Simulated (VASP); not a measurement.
# Si: relaxation of the cell

Si, Fd-3m (no. 227), 2 atoms in the cell. LDA; PAW potentials Si (LDA set).

## Input

INCAR.step1:
```
SYSTEM = Si
PREC = Accurate
ENCUT = 440
EDIFF = 1E-8
ISMEAR = 0
SIGMA = 0.02
LREAL = .False.
LASPH = .True.
ALGO = Normal
NELM = 120
LWAVE = .False.
LCHARG = .False.
GGA = CA
IBRION = 2
ISIF = 3
NSW = 60
EDIFFG = -0.005
KPAR = 2
```

INCAR.step2, as INCAR.step1 but for:
```
- IBRION = 2
- EDIFFG = -0.005
+ IBRION = 1
+ EDIFFG = -0.001
```

KPOINTS:
```
k-points
0
Gamma
  10 10 10
```

POSCAR.step1:
```
Si
1.0
    0.0000000000      2.7218511865      2.7218511865
    2.7218511865      0.0000000000      2.7218511865
    2.7218511865      2.7218511865      0.0000000000
Si
2
Direct
    0.5000000000      0.5000000000      0.5000000000
    0.7500000000      0.7500000000      0.7500000000
```

Commands (each step's output is kept before the next begins):
```
cat potpaw_LDA.64/Si/POTCAR > POTCAR
cp INCAR.step1 INCAR
cp POSCAR.step1 POSCAR
mpirun -np 2 vasp_std > vasp.out
cp CONTCAR POSCAR
cp INCAR.step2 INCAR
mpirun -np 2 vasp_std > vasp.out
```

## Result

- Volume (A^3): 39.429
- Pressure left (GPa): 0.00
- Ionic steps: 4
- SCF steps in all: 37

Ionic steps:

| Step | Energy (eV) | Volume (A^3/atom) | Pressure (GPa) | SCF steps |
|---|---|---|---|---|
| 1 | -11.91309 | 20.1648 | -2.08 | 12 |
| 2 | -11.91614 | 19.4091 | 1.56 | 7 |
| 3 | -11.91907 | 19.7145 | -0.00 | 6 |
| 4 | -11.91898 | 19.7145 | -0.00 | 12 |

The volume after each pass is 19.7145, 19.7145 A^3/atom.

VASP 6.6.1 took 31 s on 2 cores (Intel Xeon Platinum 8488C (Sapphire Rapids)), a shared host.
